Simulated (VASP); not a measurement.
# BaCuGe (P-6m2) in VASP: a series of runs

BaCuGe is run at these levels: PBEsol; tasks: single point.

All numbers are computed with VASP 6.6.1; they aren't measurements. Logs are shortened: lines on timing, memory, paths and dates and some standing lists are left out, and cuts for length are marked.

## 1. The cell of the first run

The structure is hexagonal, space group P-6m2 (No. 187). Conventional cell: a = 4.148 Å, b = 4.148 Å, c = 4.943 Å, α = 90.00°, β = 90.00°, γ = 120.00°. Ba (site symmetry -6m2) has 6 Cu at 3.44 Å and 6 Ge at 3.44 Å and 6 Ba at 4.15 Å within 4.5 Å. Cu (site symmetry -6m2) has 3 Ge at 2.39 Å within 3.2 Å. Within 3.2 Å of Ge (site symmetry -6m2) lie 3 Cu at 2.39 Å.

## 2. Single point, PBEsol

Contents of INCAR:

```
PREC = Accurate
ENCUT = 600
EDIFF = 1E-6
ISMEAR = 1
SIGMA = 0.3
LREAL = F
LASPH = T
NELM = 120
ALGO = Normal
ISIF = 2
LWAVE = F
LCHARG = T
GGA = PS
LELF = T
LVHAR = T
NBANDS = 24
GGA_COMPAT = F
```

Contents of KPOINTS:

```
regular mesh
0
Gamma
  6 6 5
```

Contents of POSCAR:

```
BaCuGe
1.0
    4.1478830110      0.0000000000      0.0000000000
   -2.0739415055      3.5921726278      0.0000000000
    0.0000000000      0.0000000000      4.9425056299
Ba Cu Ge
1 1 1
Direct
    0.0000000000      0.0000000000      0.0000000000
    0.3333333333      0.6666666667      0.5000000000
    0.6666666667      0.3333333333      0.5000000000
```

Potentials or basis: VASP PAW PBE potentials, release 64 (Ba_sv, Cu, Ge_d).

The run is started by

```
$ cat potpaw_PBE.64/Ba_sv/POTCAR potpaw_PBE.64/Cu/POTCAR potpaw_PBE.64/Ge_d/POTCAR > POTCAR
$ mpirun -np 1 vasp_std > vasp.out
```

OUTCAR:

```text
PREC = Accurate
   ENCUT = 600
   EDIFF = 1E-6
   ISMEAR = 1
   LREAL = F
   LASPH = T
   NELM = 120
   ISIF = 2
   GGA = PS

 ion  position               nearest neighbor table
   1  0.000  0.000  0.000-   2 3.44   3 3.44   2 3.44   3 3.44   3 3.44   3 3.44   2 3.44   2 3.44
                             3 3.44   3 3.44   2 3.44   2 3.44
   2  0.333  0.667  0.500-   3 2.39   3 2.39   3 2.39   1 3.44   1 3.44   1 3.44   1 3.44   1 3.44
                             1 3.44
   3  0.667  0.333  0.500-   2 2.39   2 2.39   2 2.39   1 3.44   1 3.44   1 3.44   1 3.44   1 3.44
                             1 3.44

  LATTYP: Found a hexagonal cell.
 ALAT       =     4.1478830110
 C/A-ratio  =     1.1915730547

  Lattice vectors:

 A1 = (   4.1478830110,   0.0000000000,   0.0000000000)
 A2 = (  -2.0739415055,   3.5921726278,   0.0000000000)
 A3 = (   0.0000000000,   0.0000000000,   4.9425056299)

Analysis of symmetry for initial positions (statically):
=====================================================================
 Subroutine PRICEL returns:
 Original cell was already a primitive cell.

 Routine SETGRP: Setting up the symmetry group for a
 hexagonal supercell.

 Subroutine GETGRP returns: Found 12 space group operations
 (whereof 12 operations were pure point group operations)
 out of a pool of 24 trial point group operations.

The static configuration has the point symmetry D_3h.

Analysis of symmetry for dynamics (positions and initial velocities):
=====================================================================
 Subroutine PRICEL returns:
 Original cell was already a primitive cell.

 Routine SETGRP: Setting up the symmetry group for a
 hexagonal supercell.

 Subroutine GETGRP returns: Found 12 space group operations
 (whereof 12 operations were pure point group operations)
 out of a pool of 24 trial point group operations.

The dynamic configuration has the point symmetry D_3h.

 Subroutine INISYM returns: Found 12 space group operations
 (whereof 12 operations are pure point group operations),
 and found     1 'primitive' translations

----------------------------------------------------------------------------------------

                                     Primitive cell

  volume of cell :      73.6429

  direct lattice vectors                    reciprocal lattice vectors
     4.147883011  0.000000000  0.000000000     0.241086838  0.139191529  0.000000000
    -2.073941506  3.592172628  0.000000000     0.000000000  0.278383058  0.000000000
     0.000000000  0.000000000  4.942505630     0.000000000  0.000000000  0.202326527

  length of vectors
     4.147883011  4.147883503  4.942505630     0.278383091  0.278383058  0.202326527

  position of ions in fractional coordinates (direct lattice)
     0.000000000  0.000000000  0.000000000
     0.333333333  0.666666667  0.500000000
     0.666666667  0.333333333  0.500000000

  ion indices of the primitive-cell ions
   primitive index   ion index
                 1           1
                 2           2
                 3           3

----------------------------------------------------------------------------------------

 KPOINTS: regular mesh

Automatic generation of k-mesh.
 Grid dimensions read from file:
 generate k-points for:    6    6    5

 Generating k-lattice:

  Cartesian coordinates                     Fractional coordinates (reciprocal lattice)
     0.040181140  0.023198588  0.000000000     0.166666667 -0.000000000  0.000000000
     0.000000000  0.046397176  0.000000000     0.000000000  0.166666667  0.000000000
     0.000000000  0.000000000  0.040465305     0.000000000  0.000000000  0.200000000

  Length of vectors
     0.046397182  0.046397176  0.040465305

  Shift w.r.t. Gamma in fractional coordinates (k-lattice)
     0.000000000  0.000000000  0.000000000

 Subroutine IBZKPT returns following result:
 ===========================================

 Found     21 irreducible k-points:

 Following reciprocal coordinates:
            Coordinates               Weight
  0.000000  0.000000  0.000000      1.000000
  0.166667 -0.000000  0.000000      6.000000
  0.333333 -0.000000  0.000000      6.000000
  0.500000 -0.000000  0.000000      3.000000
  0.166667  0.166667  0.000000      6.000000
  0.333333  0.166667  0.000000     12.000000
[... 13 lines left out ...]
  0.333333  0.166667  0.400000     24.000000
  0.333333  0.333333  0.400000      4.000000
   k-points           NKPTS =     21   k-points in BZ     NKDIM =     21   number of bands    NBANDS=     24
   number of dos      NEDOS =    301   number of ions     NIONS =      3
   total plane-waves  NPLWV =  51840
   dimension x,y,z NGX =    36 NGY =   36 NGZ =   40
   dimension x,y,z NGXF=    72 NGYF=   72 NGZF=   80
   ions per type =               1   1   1
   NGX,Y,Z   is equivalent  to a cutoff of  14.43, 14.43, 13.45 a.u.
   NGXF,Y,Z  is equivalent  to a cutoff of  28.86, 28.86, 26.91 a.u.
 SYSTEM =  unknown system
   PREC   = accura    normal or accurate (medium, high low for compatibility)
   ISTART =      0    job   : 0-new  1-cont  2-samecut
   ICHARG =      2    charge: 1-file 2-atom 10-const
   ISPIN  =      1    spin polarized calculation?
   LNONCOLLINEAR =      F non collinear calculations
   LSORBIT =      F    spin-orbit coupling
   LASPH  =      T    aspherical Exc in radial PAW
   ENCUT  =  600.0 eV  44.10 Ry    6.64 a.u.   8.28  8.28  9.87*2*pi/ulx,y,z
   NELM   =    120;   NELMIN=  2; NELMDL= -5     # of ELM steps
   EDIFF  = 0.1E-05   stopping-criterion for ELM
   LREAL  =      F    real-space projection
   EDIFFG = 0.1E-04   stopping-criterion for IOM
   NSW    =      0    number of steps for IOM
   IBRION =     -1    ionic relax: 0-MD 1-quasi-New 2-CG
   NFREE  =      0    steps in history (QN), initial steepest desc. (CG)
   ISIF   =      2    stress and relaxation
   ISYM   =      2    0-nonsym 1-usesym 2-fastsym
   POTIM  = 0.5000    time-step for ionic-motion
   TEBEG  =    0.0;   TEEND  =   0.0 temperature during run
   PSTRESS=    0.0 pullay stress
   NELECT =      35.0000    total number of electrons
   NUPDOWN=      -1.0000    fix difference up-down
   EMIN   =  10.00;   EMAX   =-10.00  energy-range for DOS
   EFERMI =   0.00;   METHOD = LEGACY
   ISMEAR =     1;   SIGMA  =   0.30  broadening in eV -4-tet -1-fermi 0-gaus
   EFERMI_NEDOS =   21; number of points for ismear=-14 and -15
   IALGO  =     38    algorithm
   IMIX   =      4    mixing-type and parameters
     AMIX     =   0.40;   BMIX     =  1.00
     AMIX_MAG =   1.60;   BMIX_MAG =  1.00
  volume/ion in A,a.u.               =      24.55       165.66
  Fermi-wavevector in a.u.,A,eV,Ry     =   1.277577  2.414271 22.207484  1.632204
  Thomas-Fermi vector in A             =   2.410169
   LORBIT       =      0    0 simple, 1 ext, 2 COOP (PROOUT), +10 PAW based schemes
   GGA     = PS    functional components
   LHFCALC =     F    Hartree Fock is set to
   AEXX    =    0.0000 exact exchange contribution
   IVDW    =     0    specifies the selected vdW correction
   LEPSILON=     F    determine dielectric tensor
   LRPA    =     F    only Hartree local field effects (RPA)
 non-spin polarized calculation
 Methfessel and Paxton  Order N= 1 SIGMA  =   0.30
  energy-cutoff  :      600.00
  volume of cell :       73.64
 maximum number of plane-waves:      2490
 NGX is ok and might be reduce to    36
   NGX = 17   NGY = 17   NGZ = 19

 number of electron      35.0000002 magnetization

 Free energy of the ion-electron system (eV)
  ---------------------------------------------------
  ext. energy  EPLUGINS =         0.00000000
  ---------------------------------------------------
  free energy    TOTEN  =       -12.39065065 eV

  energy without entropy =      -12.37784876  energy(sigma->0) =      -12.38638335

 E-fermi :   3.9287     XC(G=0): -10.1326

 val. band max:        3.8953711997   @ k =   0.1667  -0.0000   0.4000
 cond. band min:       3.9609825999   @ k =   0.3333   0.3333   0.2000
 fundamental gap:      0.0656114002
 Fermi energy:         3.9287483232

 k-point     1 :       0.0000    0.0000    0.0000
  band No.  band energies     occupation
      1     -23.4869      2.00000
      2     -19.5789      2.00000
      3     -19.5789      2.00000
      4     -19.5494      2.00000
      5     -19.5462      2.00000
      6     -19.5462      2.00000
[... 16 lines left out ...]
     23       8.8634     -0.00000
     24       8.8634     -0.00000

 k-point     2 :       0.1667   -0.0000    0.0000
  band No.  band energies     occupation
      1     -23.4678      2.00000
      2     -19.5795      2.00000
      3     -19.5782      2.00000
      4     -19.5487      2.00000
      5     -19.5467      2.00000
      6     -19.5463      2.00000
[... 16 lines left out ...]
     23       8.6347     -0.00000
     24       8.9803     -0.00000

 k-point     3 :       0.3333   -0.0000    0.0000
  band No.  band energies     occupation
      1     -23.4290      2.00000
      2     -19.5807      2.00000
      3     -19.5767      2.00000
      4     -19.5478      2.00000
      5     -19.5472      2.00000
      6     -19.5466      2.00000
[... 16 lines left out ...]
     23       8.6691     -0.00000
     24       9.2518     -0.00000

 k-point     4 :       0.5000   -0.0000    0.0000
  band No.  band energies     occupation
      1     -23.4094      2.00000
      2     -19.5813      2.00000
      3     -19.5760      2.00000
      4     -19.5483      2.00000
      5     -19.5468      2.00000
      6     -19.5465      2.00000
[... 16 lines left out ...]
     23       9.6792     -0.00000
     24      10.3127      0.00000

 k-point     5 :       0.1667    0.1667    0.0000
  band No.  band energies     occupation
      1     -23.4388      2.00000
      2     -19.5800      2.00000
      3     -19.5775      2.00000
      4     -19.5476      2.00000
      5     -19.5474      2.00000
      6     -19.5466      2.00000
[... 370 lines left out ...]
 k-point    19 :       0.1667    0.1667    0.4000
  band No.  band energies     occupation
      1     -23.4340      2.00000
      2     -19.5803      2.00000
      3     -19.5774      2.00000
      4     -19.5472      2.00000
      5     -19.5470      2.00000
      6     -19.5463      2.00000
[... 16 lines left out ...]
     23       9.7491     -0.00000
     24      10.5942      0.00000

 k-point    20 :       0.3333    0.1667    0.4000
  band No.  band energies     occupation
      1     -23.4056      2.00000
      2     -19.5808      2.00000
      3     -19.5770      2.00000
      4     -19.5474      2.00000
      5     -19.5463      2.00000
      6     -19.5459      2.00000
[... 16 lines left out ...]
     23      10.2881      0.00000
     24      10.6103      0.00000

 k-point    21 :       0.3333    0.3333    0.4000
  band No.  band energies     occupation
      1     -23.3961      2.00000
      2     -19.5793      2.00000
      3     -19.5784      2.00000
      4     -19.5477      2.00000
      5     -19.5461      2.00000
      6     -19.5456      2.00000
[... 16 lines left out ...]
     23       9.8251     -0.00000
     24      10.1816      0.00000

------------------------ aborting loop because EDIFF is reached ----------------------------------------

  FORCE on cell =-STRESS in cart. coord.  units (eV):
  Direction    XX          YY          ZZ          XY          YZ          ZX
  --------------------------------------------------------------------------------------
  -------------------------------------------------------------------------------------
  Total        1.0581701      1.0581704      0.0627167     -0.0000000      0.0000000      0.0000000
  in kB       23.0215835     23.0215907      1.3644664     -0.0000000      0.0000000      0.0000000
  external PRESSURE =      15.8025469 kB  Pullay stress =       0.0000000 kB

 VOLUME and BASIS-vectors are now :
 -----------------------------------------------------------------------------
  energy-cutoff  :      600.00
  volume of cell :       73.64
      direct lattice vectors                 reciprocal lattice vectors
     4.147883011  0.000000000  0.000000000     0.241086838  0.139191529  0.000000000
    -2.073941506  3.592172628  0.000000000     0.000000000  0.278383058  0.000000000
     0.000000000  0.000000000  4.942505630     0.000000000  0.000000000  0.202326527

 POSITION                                       TOTAL-FORCE (eV/Angst)
 -----------------------------------------------------------------------------------
      0.00000      0.00000      0.00000         0.000000     -0.000000      0.000000
     -0.00000      2.39478      2.47125         0.000000     -0.000000      0.000000
      2.07394      1.19739      2.47125        -0.000000      0.000000      0.000000
 -----------------------------------------------------------------------------------
    total drift:                                0.000002      0.000002     -0.000000

  FREE ENERGIE OF THE ION-ELECTRON SYSTEM (eV)
  ---------------------------------------------------
  free  energy   TOTEN  =       -12.3906506478 eV

  energy  without entropy=      -12.3778487613  energy(sigma->0) =      -12.38638335
```

It took 1.8 min on 1 thread of Intel Xeon 8259CL, shared host; peak memory 0.25 GiB.

What came out:

- Free energy: -12.3907 eV
- Pressure: 1.6 GPa
- Band gap on the k mesh: zero (an odd number of electrons rules out a gap without spin polarisation)

Caveat: so wide a smearing shifts energies and pressures; the PAW data sets were made with another functional, which shifts forces and pressure a little; spin-orbit coupling is left out, which moves the levels of the heavy elements.

(Continued in part 2 of 2.)
